r2SCAN reproduces the a axis of WSi₂ to 0.001 Å, then falls 0.028 Å short on c. Every other level misses both edges in the same direction and by similar fractions. Even the largest miss, LDA's −0.8 % in a, is less puzzling, since LDA usually overbinds. The measured cell comes from "Giant magnetoresistance, Fermi surface topology, Shoenberg effect and vanishing quantum oscillations in type-II Dirac semimetal candidates MoSi₂ and WSi₂" (2022, arXiv:2202.05362), by Rietveld refinement on powdered Czochralski crystals.

```
quantity, as the paper describes it  measured  unit  conditions  method                    source
a                                 3.21395   Å     –           powder X-ray diffraction  this paper
c                                 7.83128   Å     –           powder X-ray diffraction  this paper
```

LDA and PBE were expected to bracket this cell, and PBEsol to land between them at similar cost. D3 tests whether dispersion matters in a structure described as layered; r2SCAN is a costlier check. All levels relax the I4/mmm cell in VASP 6.6.1 without spin-orbit coupling, temperature or zero-point motion.

```
quantity                level                       computed  measured  computed − measured
lattice constant a (Å)  PBE, coarse k mesh, 300 eV  3.225     3.21395   +0.011 (+0.3 %)
                        LDA                         3.189               −0.025 (−0.8 %)
                        PBE                         3.230               +0.016 (+0.5 %)
                        PBE+D3(BJ)                  3.194               −0.020 (−0.6 %)
                        PBEsol                      3.204               −0.010 (−0.3 %)
                        r2SCAN                      3.213               −0.001 (0.0 %)
lattice constant c (Å)  PBE, coarse k mesh, 300 eV  7.851     7.83128   +0.019 (+0.2 %)
                        LDA                         7.781               −0.050 (−0.6 %)
                        PBE                         7.868               +0.037 (+0.5 %)
                        PBE+D3(BJ)                  7.799               −0.032 (−0.4 %)
                        PBEsol                      7.819               −0.012 (−0.2 %)
                        r2SCAN                      7.804               −0.028 (−0.4 %)
```

The ratio c/a isolates the oddity. Taken from the tabulated edges, it is 2.437 measured, 2.436 in PBE, 2.440 in LDA and PBEsol, 2.442 in PBE+D3(BJ), but 2.429 in r2SCAN.

Settings are the first suspect, and the coarse PBE run shows what they can do.

The input:

```
=== INCAR ===
SYSTEM = Si2W
PREC = Accurate
ENCUT = 300
EDIFF = 1E-7
ISMEAR = 1
SIGMA = 0.1
LREAL = .FALSE.
LASPH = .TRUE.
NELM = 80
ALGO = Normal
ISIF = 3
LWAVE = .FALSE.
LCHARG = .FALSE.
GGA = PE
IBRION = 2
NSW = 90
EDIFFG = -0.005
=== KPOINTS ===
regular mesh
0
G
  8 8 8
  0 0 0
=== POSCAR ===
Si2W
1.0
   -1.6126580946      1.6126580946      3.9245539923
    1.6126580946     -1.6126580946      3.9245539923
    1.6126580946      1.6126580946     -3.9245539923
  Si              W
     2     1
Direct
     0.3348241871356178    0.3348241871356178    0.0000000000000000
     0.6651758128643822    0.6651758128643822    0.0000000000000000
     0.0000000000000000    0.0000000000000000    0.0000000000000000
=== PAW datasets ===
Si W (PBE set)
[the cell comes from an earlier relaxation]
```

Launched with:

```
mpirun -np 1 vasp_std > vasp.out
```

Printed output ([...] marks what is left out):

```
--- OSZICAR ---
   1 F= -.24870760E+02 E0= -.24870957E+02  d E =-.248708E+02
   2 F= -.24870763E+02 E0= -.24870963E+02  d E =-.359709E-05
   3 F= -.24870767E+02 E0= -.24870966E+02  d E =-.730291E-05
--- OUTCAR ---
The static configuration has the point symmetry D_4h.
 Subroutine INISYM returns: Found 16 space group operations
 Found     59 irreducible k-points:
[...]
  in kB        0.1609720      0.1609720      0.1661220      0.0000000      0.0000000      0.0000000
  external PRESSURE =       0.1626887 kB  Pullay stress =       0.0000000 kB
[...]
 VOLUME and BASIS-vectors are now :
  energy-cutoff  :      300.00
  volume of cell :       40.82
      direct lattice vectors                 reciprocal lattice vectors
    -1.612307131  1.612307131  3.925296513     0.000000000  0.310114612  0.127378912
     1.612307131 -1.612307131  3.925296513     0.310114612  0.000000000  0.127378912
     1.612307131  1.612307131 -3.925296513     0.310114612  0.310114612  0.000000000
[...]
 POSITION                                       TOTAL-FORCE (eV/Angst)
      0.00000      0.00000      2.62865        -0.000000     -0.000000      0.000925
      0.00000      0.00000      5.22194        -0.000000     -0.000000     -0.000925
      0.00000      0.00000      0.00000         0.000000      0.000000      0.000000
[...]
  FREE ENERGIE OF THE ION-ELECTRON SYSTEM (eV)
  free  energy   TOTEN  =       -24.8707670163 eV
  energy  without entropy=      -24.8713630183  energy(sigma->0) =      -24.87096568
[...]
 reached required accuracy - stopping structural energy minimisation
[...]
```

It took 22 s of wall time (21 s of CPU time) on 1 MPI rank of Intel Xeon 6975P-C (Granite Rapids), shared host; peak memory 0.16 GiB.

The cutoff, the mesh and the tungsten dataset (W, not W_sv) all differ from the full PBE run, so their effects cannot be separated. Together they shorten c by 0.017 Å and bring PBE closer to experiment by accident. A small basis tends to contract a cell, and the zero printed after "Pullay stress" is no estimate of that error. Yet c/a moves by only 0.001 to 0.002, well below r2SCAN's deviation of 0.008. This is a test of PBE, though, and r2SCAN can be more sensitive to settings.

An unfinished relaxation is the next suspect. This is PBEsol's first pass, with `ISIF = 3` freeing cell and atoms.

Input:

```
=== INCAR ===
  PREC = Accurate
  ENCUT = 600
  EDIFF = 1E-6
  ISMEAR = 1
  SIGMA = 0.1
  LREAL = F
  LASPH = T
  NELM = 80
  ALGO = Normal
  ISIF = 3
  LWAVE = F
  LCHARG = F
  GGA = PS
  IBRION = 2
  NSW = 90
  EDIFFG = -0.01
=== KPOINTS ===
Automatic mesh
0
Gamma
  16 16 16
=== POSCAR ===
Si2W
1.0
   -1.6069000000      1.6069000000      3.9149500000
    1.6069000000     -1.6069000000      3.9149500000
    1.6069000000      1.6069000000     -3.9149500000
Si W
2 1
Direct
    0.3347000000      0.3347000000      0.0000000000
    0.6653000000      0.6653000000      0.0000000000
    0.0000000000      0.0000000000      0.0000000000
=== PAW datasets ===
Si W_sv (PBE set)
```

Launched with:

```
mpirun -np 1 vasp_std > vasp.out
```

Output ([...] marks what is left out):

```
--- OSZICAR ---
   1 F= -.26638486E+02 E0= -.26638472E+02  d E =-.266385E+02
   2 F= -.26635132E+02 E0= -.26635136E+02  d E =0.335427E-02
   3 F= -.26640024E+02 E0= -.26640017E+02  d E =-.153835E-02
   4 F= -.26640102E+02 E0= -.26640112E+02  d E =-.774249E-04
   5 F= -.26640107E+02 E0= -.26640114E+02  d E =-.825300E-04
--- OUTCAR ---
The static configuration has the point symmetry D_4h.
 Subroutine INISYM returns: Found 16 space group operations
 Found    349 irreducible k-points:
[...]
  in kB        0.2972701      0.2972701     -0.8499168      0.0000000      0.0000000      0.0000000
  external PRESSURE =      -0.0851256 kB  Pullay stress =       0.0000000 kB
[...]
 VOLUME and BASIS-vectors are now :
  energy-cutoff  :      600.00
  volume of cell :       40.14
      direct lattice vectors                 reciprocal lattice vectors
    -1.601980246  1.601980246  3.910537352     0.000000000  0.312113711  0.127859666
     1.601980246 -1.601980246  3.910537352     0.312113711  0.000000000  0.127859666
     1.601980246  1.601980246 -3.910537352     0.312113711  0.312113711  0.000000000
[...]
 POSITION                                       TOTAL-FORCE (eV/Angst)
      0.00000      0.00000      2.61615         0.000000      0.000000     -0.008872
      0.00000      0.00000      5.20493        -0.000000     -0.000000      0.008872
      0.00000      0.00000      0.00000        -0.000000     -0.000000     -0.000000
[...]
  FREE ENERGIE OF THE ION-ELECTRON SYSTEM (eV)
  free  energy   TOTEN  =       -26.6401067525 eV
  energy  without entropy=      -26.6401282853  energy(sigma->0) =      -26.64011393
[...]
 reached required accuracy - stopping structural energy minimisation
[...]
```

It took 13 min of wall time (13 min of CPU time) on 1 MPI rank of Intel Xeon Platinum 8488C (Sapphire Rapids), shared host; peak memory 0.41 GiB.

The edges are twice the components under "direct lattice vectors". A stress of −0.85 kB remains along c, and the second pass removes it by shortening c by just 0.002 Å. The final r2SCAN run leaves less than 0.1 kB on any axis.

Input:

```
=== INCAR ===
  PREC = Accurate
  ENCUT = 600
  EDIFF = 1E-7
  ISMEAR = 1
  SIGMA = 0.1
  LREAL = False
  LASPH = True
  NELM = 80
  ALGO = Normal
  ISIF = 3
  LWAVE = False
  LCHARG = False
  METAGGA = R2SCAN
  LMIXTAU = True
  IBRION = 2
  NSW = 90
  EDIFFG = -0.005
=== KPOINTS ===
regular mesh
0
Gamma
  16 16 16
=== POSCAR ===
Si2W
1.0
   -1.6067034924      1.6067034924      3.9018060383
    1.6067034924     -1.6067034924      3.9018060383
    1.6067034924      1.6067034924     -3.9018060383
  Si              W
     2     1
Direct
     0.3347826490713673    0.3347826490713673    0.0000000000000000
     0.6652173509286328    0.6652173509286328    0.0000000000000000
     0.0000000000000000    0.0000000000000000    0.0000000000000000
=== PAW datasets ===
Si W_sv (PBE set)
[the cell comes from an earlier relaxation]
```

Command:

```
mpirun -np 1 vasp_std > vasp.out
```

Printed output ([...] marks what is left out):

```
--- OSZICAR ---
N       E                     dE             d eps       ncg     rms          rms(c)
[...]
DAV:  21    -0.698155880505E+02   -0.14187E-06   -0.27063E-08  5550   0.168E-03    0.186E-04
DAV:  22    -0.698155879656E+02    0.84946E-07   -0.30846E-09  5431   0.589E-04
   1 F= -.69815588E+02 E0= -.69815499E+02  d E =-.698156E+02
--- OUTCAR ---
The static configuration has the point symmetry D_4h.
 Subroutine INISYM returns: Found 16 space group operations
 Found    349 irreducible k-points:
[...]
  in kB       -0.0613488     -0.0613488      0.0522778      0.0000000      0.0000000      0.0000000
  external PRESSURE =      -0.0234733 kB  Pullay stress =       0.0000000 kB
[...]
 VOLUME and BASIS-vectors are now :
  energy-cutoff  :      600.00
  volume of cell :       40.29
      direct lattice vectors                 reciprocal lattice vectors
    -1.606703492  1.606703492  3.901806038     0.000000000  0.311196187  0.128145786
     1.606703492 -1.606703492  3.901806038     0.311196187  0.000000000  0.128145786
     1.606703492  1.606703492 -3.901806038     0.311196187  0.311196187  0.000000000
[...]
 POSITION                                       TOTAL-FORCE (eV/Angst)
      0.00000      0.00000      2.61251         0.000000      0.000000      0.003696
      0.00000      0.00000      5.19110        -0.000000     -0.000000     -0.003696
      0.00000      0.00000      0.00000        -0.000000     -0.000000      0.000000
[...]
  FREE ENERGIE OF THE ION-ELECTRON SYSTEM (eV)
  free  energy   TOTEN  =       -69.8155879656 eV
  energy  without entropy=      -69.8153214173  energy(sigma->0) =      -69.81549912
[...]
 reached required accuracy - stopping structural energy minimisation
[...]
```

It took 18 min of wall time (18 min of CPU time) on 1 MPI rank of Intel Xeon 6975P-C (Granite Rapids), shared host; peak memory 0.42 GiB.

The two r2SCAN passes took about an hour of CPU time, against eleven minutes for PBE on the same processor model, with 71 and 67 electronic iterations.

As for the model, vibrations should make a room-temperature cell 0.1 to 0.5 % longer than a static one, probably near the low end in so stiff a silicide. PBEsol's deficits fit this on both edges; PBE's excess grows. To rescue r2SCAN, c would have to lengthen by 0.4 % and a not at all, which is implausible. Missing spin-orbit coupling should affect all levels much alike. In proportion, D3 shortens a at least as strongly as c, so it is not closing a gap between layers; it turns PBE's excess into a deficit.

The experiment offers no clear escape either. The authors allow that the crystal growth may bring in doping and small dislocations, but they use this to explain oscillation frequencies, not the cell. The paper states neither an error for the cell edges nor the temperature of the diffraction, but the database cell that started the PBEsol run agrees with the paper's within 0.002 Å on both edges. The authors' calculations used PBE at the measured cell, so they provide no relaxed one.

That leaves the functional or its use with PBE datasets as the likeliest causes, with a sensitivity of r2SCAN to settings not excluded by these runs. Of the 0.015 Å by which r2SCAN's c falls below PBEsol's, 0.010 Å lies in the Si–Si contact along c. The measured Si coordinate, 0.33247 against r2SCAN's 0.33478, implies a longer contact than any level gives, but X-rays see silicon poorly beside tungsten. Relaxations with AM05 and RPBE did not finish in time; formation energies, which need matching runs of the elements, play no part here.

r2SCAN's near-perfect a axis is probably partly luck: a static edge should fall slightly short of a warm one, and here it comes with a cell of slightly wrong shape, most likely through the functional or its datasets. PBEsol errs on both edges as a static cell should, though the uncertain thermal allowance does not let these two lengths rank it above r2SCAN.
